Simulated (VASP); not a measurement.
**Which magnetic order does MnAs take?**

Is MnAs a ferromagnet or an antiferromagnet at this level? The start is a cell from a database of measured crystal structures.

Main program and level: VASP 6.6.1; PBE, spin-polarised, from parallel moments; plane waves and PAW (Mn_pv, As), in the first sound run; inputs show where later runs differ.

The database entry behind the starting cell differs from later determinations by our own check (0.1 to 0.3 % short, probably kX units), so it need not match the best structure at ambient conditions.

**1. Set-up**

Symmetry: P6_3/mmc, No. 194, hexagonal system. Conventional cell: a = 3.710 Å, b = 3.710 Å, c = 5.691 Å, α = 90.00°, β = 90.00°, γ = 120.00°. Nearest to Mn lie 6 As at 2.57 Å and 2 Mn at 2.85 Å. Nearest to As lie 6 Mn at 2.57 Å. Farther neighbours are not listed.

**2. Magnetic order, 4 atoms, start order ferro**

Each run starts from other signs of the moments at the same geometry and cutoff; gentle mixing helps it keep them. Any wave vector in a name is a fraction of the reciprocal vectors of the first cell as typed.

INCAR reads:

```
SYSTEM = MnAs
PREC = Accurate
ENCUT = 350
EDIFF = 1E-06
NELM = 150
ISMEAR = -1
SIGMA = 0.05
LREAL = .FALSE.
ALGO = Normal
GGA = PE
NBANDS = 27
ISPIN = 2
MAGMOM = 3.5 3.5 0 0
LASPH = .TRUE.
LMAXMIX = 4
LORBIT = 11
LWAVE = .FALSE.
LCHARG = .TRUE.
KPAR = 4
AMIX = 0.2
BMIX = 1E-04
AMIX_MAG = 0.8
BMIX_MAG = 1E-04
```

POSCAR reads:

```
MnAs
1.0
    3.7100000000      0.0000000000      0.0000000000
   -1.8550000000      3.2129542480      0.0000000000
    0.0000000000      0.0000000000      5.6910000000
Mn As
2 2
Direct
    0.0000000000      0.0000000000      0.0000000000
    0.0000000000      0.0000000000      0.5000000000
    0.3333333333      0.6666666667      0.2500000000
    0.6666666667      0.3333333333      0.7500000000
```

KPOINTS reads:

```
Automatic mesh
0
Gamma
14 14 8
0 0 0
```

PAW data sets: Mn_pv and As (PBE family, release 64).

On the command line:

```console
mpirun -np 4 vasp_std
```

The program printed:

```text
[banner, memory and clock lines left out]
running    4 mpi-ranks, on    1 nodes
 distrk:  each k-point on    1 cores,    4 groups
 distr:  one band on    1 cores,    1 groups

 POSCAR found type information on POSCAR MnAs
 POSCAR found :  2 types and       4 ions
 LDA part: xc-table for (Slater+PW92), standard interpolation
 POSCAR, INCAR and KPOINTS ok, starting setup
 FFT: planning ... GRIDC
 FFT: planning ... GRID_SOFT
 FFT: planning ... GRID
 WAVECAR not read
 entering main loop
       N       E                     dE             d eps       ncg     rms          rms(c)
DAV:   1     0.275021711827E+03    0.27502E+03   -0.16216E+04 14744   0.108E+03
DAV:   2    -0.145229578421E+02   -0.28954E+03   -0.27651E+03 13202   0.339E+02
DAV:   3    -0.306331639516E+02   -0.16110E+02   -0.15701E+02 14766   0.876E+01
DAV:   4    -0.309420923709E+02   -0.30893E+00   -0.30769E+00 14315   0.117E+01
DAV:   5    -0.309457835130E+02   -0.36911E-02   -0.36905E-02 14455   0.148E+00    0.171E+01
DAV:   6    -0.283454431767E+02    0.26003E+01   -0.11375E+01 13972   0.342E+01    0.892E+00
DAV:   7    -0.282675033723E+02    0.77940E-01   -0.89125E-01 13710   0.958E+00    0.584E+00
DAV:   8    -0.282498891902E+02    0.17614E-01   -0.73006E-02 14097   0.177E+00    0.395E+00
DAV:   9    -0.282367344194E+02    0.13155E-01   -0.51418E-02 13845   0.152E+00    0.116E+00
DAV:  10    -0.282382589749E+02   -0.15246E-02   -0.88388E-03 13732   0.818E-01    0.355E-01
DAV:  11    -0.282375824068E+02    0.67657E-03   -0.33892E-03 15050   0.431E-01    0.107E-01
DAV:  12    -0.282376900815E+02   -0.10767E-03   -0.31847E-04 13904   0.130E-01    0.456E-02
DAV:  13    -0.282376843174E+02    0.57640E-05   -0.54907E-05 14039   0.614E-02    0.283E-02
DAV:  14    -0.282376849994E+02   -0.68196E-06   -0.58810E-06 14149   0.168E-02
   1 F= -.28237685E+02 E0= -.28226587E+02  d E =-.221963E-01  mag=     6.2301
```

Wall time 28 s (4 MPI ranks of Intel Xeon Platinum 8488C (Sapphire Rapids), shared host); peak memory 1.2 GiB.

The logs omit lines about the potential files and the build; timing stands in the text.

From OUTCAR (step 2):

```text
ion  position               nearest neighbor table
   1  0.000  0.000  0.000-   3 2.57   4 2.57   3 2.57   4 2.57   4 2.57   3 2.57   2 2.85   2 2.85

  LATTYP: Found a hexagonal cell.
 ALAT       =     3.7100000000
 C/A-ratio  =     1.5339622642

 Subroutine GETGRP returns: Found 24 space group operations
 (whereof 12 operations were pure point group operations)

The static configuration has the point symmetry D_3d.
 The point group associated with its full space group is D_6h.

 Found    120 irreducible k-points:

   k-points           NKPTS =    120   k-points in BZ     NKDIM =    120   number of bands    NBANDS=     27

   dimension x,y,z NGX =    24 NGY =   24 NGZ =   36
   dimension x,y,z NGXF=    48 NGYF=   48 NGZF=   72

   ENCUT  =  350.0 eV  25.72 Ry    5.07 a.u.   5.66  5.66  8.68*2*pi/ulx,y,z

   NELECT =      36.0000    total number of electrons

 k-points in reciprocal lattice and weights: Automatic mesh
   0.00000000  0.00000000  0.00000000       0.001
   0.07142857  0.00000000  0.00000000       0.004
   0.14285714  0.00000000  0.00000000       0.004
   0.21428571  0.00000000  0.00000000       0.004
   0.28571429  0.00000000  0.00000000       0.004
   0.35714286  0.00000000  0.00000000       0.004
   0.42857143  0.00000000  0.00000000       0.004
   0.50000000  0.00000000  0.00000000       0.002
   0.07142857  0.07142857  0.00000000       0.004
[...]
0.28571429  0.28571429  0.50000000       0.004
   0.35714286  0.28571429  0.50000000       0.004

 average (electrostatic) potential at core
       1 -68.1451       2 -68.1451       3 -48.0218       4 -48.0218

 E-fermi :   6.8286

 spin component 1
 k-point     1 :       0.0000    0.0000    0.0000
  band No.  band energies     occupation
    ...
     15       4.1087      1.00000
     16       4.1087      1.00000
     17       4.9882      1.00000
     18       4.9882      1.00000
     19       6.3444      0.99994
     20       7.3941      0.00001
     21       7.3941      0.00001
     22       8.3202      0.00000
     23       9.6808      0.00000
     24       9.6808      0.00000
    ...

 k-point     2 :       0.0714    0.0000    0.0000
  band No.  band energies     occupation
    ...
     15       4.0514      1.00000
     16       4.1320      1.00000
     17       4.9591      1.00000
     18       4.9860      1.00000
     19       6.3322      0.99995
     20       6.9706      0.05519
     21       7.2853      0.00011
     22       8.4093      0.00000
     23       9.1354      0.00000
     24       9.6636      0.00000
    ...

 k-point     3 :       0.1429    0.0000    0.0000
  band No.  band energies     occupation
    ...
     16       4.1981      1.00000
     17       4.8939      1.00000
     18       4.9796      1.00000
     19       6.1509      1.00000
     20       6.2923      0.99998
     21       6.9768      0.04911
     22       8.3776      0.00000
     23       8.6121      0.00000
     24       9.6609      0.00000
     25      11.8366      0.00000
    ...

 k-point     4 :       0.2143    0.0000    0.0000
  band No.  band energies     occupation
    ...
     17       4.8244      1.00000
     18       4.9705      1.00000
     19       5.4836      1.00000
     20       6.2114      1.00000
     21       6.5303      0.99744
     22       7.6544      0.00000
     23       8.7595      0.00000
     24       9.7153      0.00000
     25      11.8252      0.00000
     26      13.3127      0.00000
    ...

 k-point     5 :       0.2857    0.0000    0.0000
  band No.  band energies     occupation
    ...
     17       4.7647      1.00000
     18       4.9605      1.00000
     19       5.1120      1.00000
     20       6.0245      1.00000
     21       6.0584      1.00000
     22       7.0329      0.01652
     23       8.6553      0.00000
     24       9.8052      0.00000
     25      11.6428      0.00000
     26      12.6777      0.00000
    ...

 k-point     6 :       0.3571    0.0000    0.0000
  band No.  band energies     occupation
    ...
     18       4.9073      1.00000
     19       4.9515      1.00000
     20       5.5183      1.00000
     21       5.7878      1.00000
     22       6.5855      0.99232
     23       8.3125      0.00000
     24       9.8935      0.00000
     25      11.5138      0.00000
     26      12.3168      0.00000
     27      12.5410      0.00000

  Total       -1.2801213     -1.2801213     -2.3253389     -0.0000000      0.0000000      0.0000000
  in kB      -30.2339355    -30.2339355    -54.9199086     -0.0000000      0.0000000      0.0000000
  external PRESSURE =     -38.4625932 kB  Pullay stress =       0.0000000 kB

  energy-cutoff  :      350.00
  volume of cell :       67.84
      direct lattice vectors                 reciprocal lattice vectors
     3.710000000  0.000000000  0.000000000     0.269541779  0.155620019  0.000000000
    -1.855000000  3.212954248  0.000000000     0.000000000  0.311240037  0.000000000
     0.000000000  0.000000000  5.691000000     0.000000000  0.000000000  0.175716043

 POSITION                                       TOTAL-FORCE (eV/Angst)
 -----------------------------------------------------------------------------------
      0.00000      0.00000      0.00000        -0.000000      0.000000      0.000000
      0.00000      0.00000      2.84550        -0.000000      0.000000      0.000000
     -0.00000      2.14197      1.42275        -0.000000     -0.000000      0.000000
      1.85500      1.07098      4.26825         0.000000      0.000000     -0.000000
 -----------------------------------------------------------------------------------
    total drift:                               -0.000000      0.000000      0.000000

  FREE ENERGIE OF THE ION-ELECTRON SYSTEM (eV)
  ---------------------------------------------------
  free  energy   TOTEN  =       -28.2376849994 eV

  energy  without entropy=      -28.2154886837  energy(sigma->0) =      -28.22658684

 total charge
# of ion       s       p       d       tot
------------------------------------------
    1        0.280   6.239   5.055  11.573
    2        0.280   6.239   5.055  11.573
    3        1.227   1.508   0.049   2.784
    4        1.227   1.508   0.049   2.784
--------------------------------------------------
tot          3.013  15.494  10.208  28.715

 magnetization (x)
# of ion       s       p       d       tot
------------------------------------------
    1        0.036   0.024   3.122   3.182
    2        0.036   0.024   3.122   3.182
    3        0.010  -0.145   0.008  -0.128
    4        0.010  -0.145   0.008  -0.128
--------------------------------------------------
tot          0.091  -0.241   6.260   6.110

[... 6 further parts left out ...]
```

The magnetic state follows from one typed start and may not be the lowest.

This step gave:

```yaml
electronic_cycles: 14
electrons: 36
free_energy_toten: -28.24 eV
energy_at_zero_smearing: -28.23 eV
fermi_energy: 6.829 eV
moment_of_the_cell_from_the_last_line_of_the_log: 6.230 μB
metallic: yes
```

Spin moment in the PAW sphere by atom:

| atom | spin moment in the PAW sphere (μB) |
| --- | --- |
| Mn1 | 3.18 |
| Mn2 | 3.18 |
| As3 | -0.13 |
| As4 | -0.13 |

Spin density in the ac plane at fractional y = 0.000, with atoms of Mn within 0.2 Å of it.

Ten even steps from '_' (0.0 e/Å³) to '@' (4.8 e/Å³), each cell a mean:
```
##++::__________________::**
--::____________________..::
____________________________
____________________________
____________________________
____________________________
____________________________
____________________________
==--..__________________..--
%%**::__________________--**
@@**::__________________--##
++--..__________________..==
....______________________..
____________________________
____________________________
____________________________
____________________________
____________________________
::..______________________..
**==..__________________::++
@@##::________________..--##
```
Columns run along a (3.7 Å), rows up along c (5.7 Å). Atoms in or near the plane, at fractional coordinates: Mn at (0.00, 0.00), Mn at (0.00, 0.50).

Valence density in the ac plane at fractional y = 0.000, with atoms of Mn within 0.2 Å of it. It is the smooth field of the valence electrons, not physical close to the nuclei.

Ten steps, logarithmic in the rise over the least value, from '0' (0 e/Å³) to '9' (16 e/Å³), each cell a mean:
```
98631000001479
77421000001257
44211000001124
11111111111111
10001111111000
11001111111001
21111111111112
54211000001134
87521000001368
99731000001479
99731000001479
88621000001368
65311000001246
22111111111112
11001111111011
00001111111000
11111111111111
32111111111123
76411000001246
98621000001478
99731000001489
```
Columns run along a (3.7 Å), rows up along c (5.7 Å). Atoms in or near the plane, at fractional coordinates: Mn at (0.00, 0.00), Mn at (0.00, 0.50).

The largest moment at the end is 3.18 μB, and the moments of the cell sum to 6.23 μB.

**3. Magnetic order, 4 atoms, start order antiferro**

This step: PBE, spin-polarised, from moments of both signs; plane waves and PAW (Mn_pv, As) (VASP 6.6.1).

Changes to INCAR since step 2:

```diff
@@ -12,3 +12,3 @@
 ISPIN = 2
-MAGMOM = 3.5 3.5 0 0
+MAGMOM = 3.5 -3.5 0 0
 LASPH = .TRUE.
```

POSCAR is that of step 2.

KPOINTS is that of step 2.

On the command line:

```console
mpirun -np 4 vasp_std
```

The program printed:

```text
[... set-up lines as in an earlier step ...]
 entering main loop
       N       E                     dE             d eps       ncg     rms          rms(c)
DAV:   1     0.274773068747E+03    0.27477E+03   -0.16299E+04 14768   0.109E+03
DAV:   2    -0.143864523244E+02   -0.28916E+03   -0.27823E+03 13165   0.339E+02
DAV:   3    -0.306106431783E+02   -0.16224E+02   -0.15806E+02 14680   0.885E+01
DAV:   4    -0.309231108617E+02   -0.31247E+00   -0.31131E+00 14441   0.119E+01
DAV:   5    -0.309268678725E+02   -0.37570E-02   -0.37562E-02 14578   0.151E+00    0.174E+01
DAV:   6    -0.282563654634E+02    0.26705E+01   -0.12485E+01 14133   0.361E+01    0.899E+00
DAV:   7    -0.281210269404E+02    0.13534E+00   -0.13752E+00 13739   0.113E+01    0.549E+00
DAV:   8    -0.281131998748E+02    0.78271E-02   -0.89861E-02 14126   0.190E+00    0.362E+00
DAV:   9    -0.281030839017E+02    0.10116E-01   -0.51713E-02 13669   0.140E+00    0.902E-01
DAV:  10    -0.281053276245E+02   -0.22437E-02   -0.88885E-03 13643   0.803E-01    0.262E-01
DAV:  11    -0.281047415162E+02    0.58611E-03   -0.28079E-03 15296   0.271E-01    0.107E-01
DAV:  12    -0.281048473872E+02   -0.10587E-03   -0.34905E-04 13953   0.173E-01    0.474E-02
DAV:  13    -0.281048579307E+02   -0.10543E-04   -0.57890E-05 14772   0.579E-02    0.253E-02
DAV:  14    -0.281048542021E+02    0.37286E-05   -0.98597E-06 14261   0.205E-02    0.967E-03
DAV:  15    -0.281048544602E+02   -0.25816E-06   -0.17606E-06  8467   0.939E-03
   1 F= -.28104854E+02 E0= -.28089242E+02  d E =-.312250E-01  mag=     0.0000
```

The job ended after 29 s (4 MPI ranks; peak memory 1.1 GiB; 1.8 min of CPU time).

Parts of OUTCAR (step 3):

```text
 Found    120 irreducible k-points:

   NELECT =      36.0000    total number of electrons

 E-fermi :   6.6544

 spin component 1
 k-point     1 :       0.0000    0.0000    0.0000
  band No.  band energies     occupation
    ...
     12       4.0251      1.00000
     13       4.2498      1.00000
     14       4.2498      1.00000
     15       5.8086      1.00000
     16       5.8086      1.00000
     17       7.3545      0.00000
     18       7.3545      0.00000
     19       7.3637      0.00000
     20       7.3637      0.00000
     21       8.2196      0.00000
    ...

 k-point     2 :       0.0714    0.0000    0.0000
  band No.  band energies     occupation
    ...
     12       4.0009      1.00000
     13       4.2125      1.00000
     14       4.2270      1.00000
     15       5.6097      1.00000
     16       5.8083      1.00000
     17       6.8337      0.02696
     18       7.0464      0.00039
     19       7.4962      0.00000
     20       7.6373      0.00000
     21       8.2449      0.00000
    ...

 k-point     3 :       0.1429    0.0000    0.0000
  band No.  band energies     occupation
    ...
     13       4.1290      1.00000
     14       4.1704      1.00000
     15       5.1396      1.00000
     16       5.7967      1.00000
     17       6.1279      0.99997
     18       6.7531      0.12201
     19       7.4653      0.00000
     20       7.8144      0.00000
     21       8.2613      0.00000
     22       8.5531      0.00000
    ...

 k-point     4 :       0.2143    0.0000    0.0000
  band No.  band energies     occupation
    ...
     14       4.1177      1.00000
     15       4.6609      1.00000
     16       5.6089      1.00000
     17       5.7362      1.00000
     18       6.5216      0.93439
     19       7.3484      0.00000
     20       7.8650      0.00000
     21       8.2155      0.00000
     22       8.2937      0.00000
     23       9.4359      0.00000
    ...

  Total       -2.5993446     -2.5993446     -1.9760276      0.0000000     -0.0000000      0.0000000
  in kB      -61.3913822    -61.3913822    -46.6698660      0.0000000     -0.0000000      0.0000000
  external PRESSURE =     -56.4842101 kB  Pullay stress =       0.0000000 kB

 POSITION                                       TOTAL-FORCE (eV/Angst)
 -----------------------------------------------------------------------------------
      0.00000      0.00000      0.00000         0.000000      0.000000      0.000000
      0.00000      0.00000      2.84550         0.000000      0.000000      0.000000
     -0.00000      2.14197      1.42275         0.000000     -0.000000     -0.000000
      1.85500      1.07098      4.26825        -0.000000      0.000000      0.000000
 -----------------------------------------------------------------------------------
    total drift:                               -0.000000      0.000000      0.000000

  FREE ENERGIE OF THE ION-ELECTRON SYSTEM (eV)
  ---------------------------------------------------
  free  energy   TOTEN  =       -28.1048544602 eV

  energy  without entropy=      -28.0736294330  energy(sigma->0) =      -28.08924195

 total charge
# of ion       s       p       d       tot
------------------------------------------
    1        0.277   6.237   5.066  11.580
    2        0.277   6.237   5.066  11.580
    3        1.219   1.505   0.053   2.777
    4        1.219   1.505   0.053   2.777
--------------------------------------------------
tot          2.991  15.483  10.238  28.712

 magnetization (x)
# of ion       s       p       d       tot
------------------------------------------
    1        0.035   0.033   2.965   3.033
    2       -0.035  -0.033  -2.965  -3.033
    3        0.000   0.000  -0.000  -0.000
    4        0.000   0.000  -0.000  -0.000
--------------------------------------------------
tot         -0.000   0.000   0.000   0.000

[... 9 parts as in an earlier step ...]

[... 4 further parts left out ...]
```

This step gave:

| Item | Value |
| --- | --- |
| electronic cycles | 15 |
| free energy (TOTEN) | -28.10 eV |
| energy at zero smearing | -28.09 eV |
| Fermi energy | 6.654 eV |

Spin moment in the PAW sphere by atom:

```
atom  spin moment in the PAW sphere (μB)
 Mn1                                3.03
 Mn2                               -3.03
 As3                                0.00
 As4                                0.00
```

Spin density in the ac plane at fractional y = 0.000, with atoms of Mn within 0.2 Å of it.

Ten even steps from '0' (-4.4 e/Å³) to '9' (4.6 e/Å³), each cell a mean:
```
87554444444567
66554444444556
55544444444455
54444444444444
44444444444444
44444444444444
44444444444444
44444444444444
23444444444443
01344444444431
01344444444431
23444444444432
34444444444444
44444444444444
44444444444444
44444444444444
44444444444444
55544444444455
65554444444555
87554444444567
98654444445568
```
Columns run along a (3.7 Å), rows up along c (5.7 Å). Atoms in or near the plane, at fractional coordinates: Mn at (0.00, 0.00), Mn at (0.00, 0.50).

Valence density in the ac plane at fractional y = 0.000, with atoms of Mn within 0.2 Å of it. It is the smooth field of the valence electrons, not physical close to the nuclei.

Ten steps, logarithmic in the rise over the least value, from '0' (0 e/Å³) to '9' (16 e/Å³), each cell a mean:
```
98631000001479
77521000001357
43211000001124
11111111111111
00001111111000
00001111111000
21111111111111
54211000001134
87521000001367
99731000001479
99731000001479
88621000001368
65311000001246
22111111111112
11001111111001
00001111111000
11111111111111
32111111111122
76411000001246
98621000001478
99731000001479
```
Columns run along a (3.7 Å), rows up along c (5.7 Å). Atoms in or near the plane, at fractional coordinates: Mn at (0.00, 0.00), Mn at (0.00, 0.50).

The largest moment at the end is 3.03 μB, and the moments of the cell sum to 0.00 μB.

(Part 1 of 3 ends here.)

[Lines on the potential files, build, host, timing and source positions are cut from VASP's logs without a mark.]

[Logs are printed without paths, hosts, clocks, repeated set-up lines and the standing remarks that a program may print on its own settings, such as how far it seeks lower states.]

[Hosts, paths, dates, database ids (printed as entryN), source tags and the programs' standing remarks are cut or masked in the printed files.]

[Runs that stopped without an error message from VASP are left out.]

[In band tables of VASP the shares of atoms and orbitals are scaled to a sum of 1 inside the atoms' spheres.]
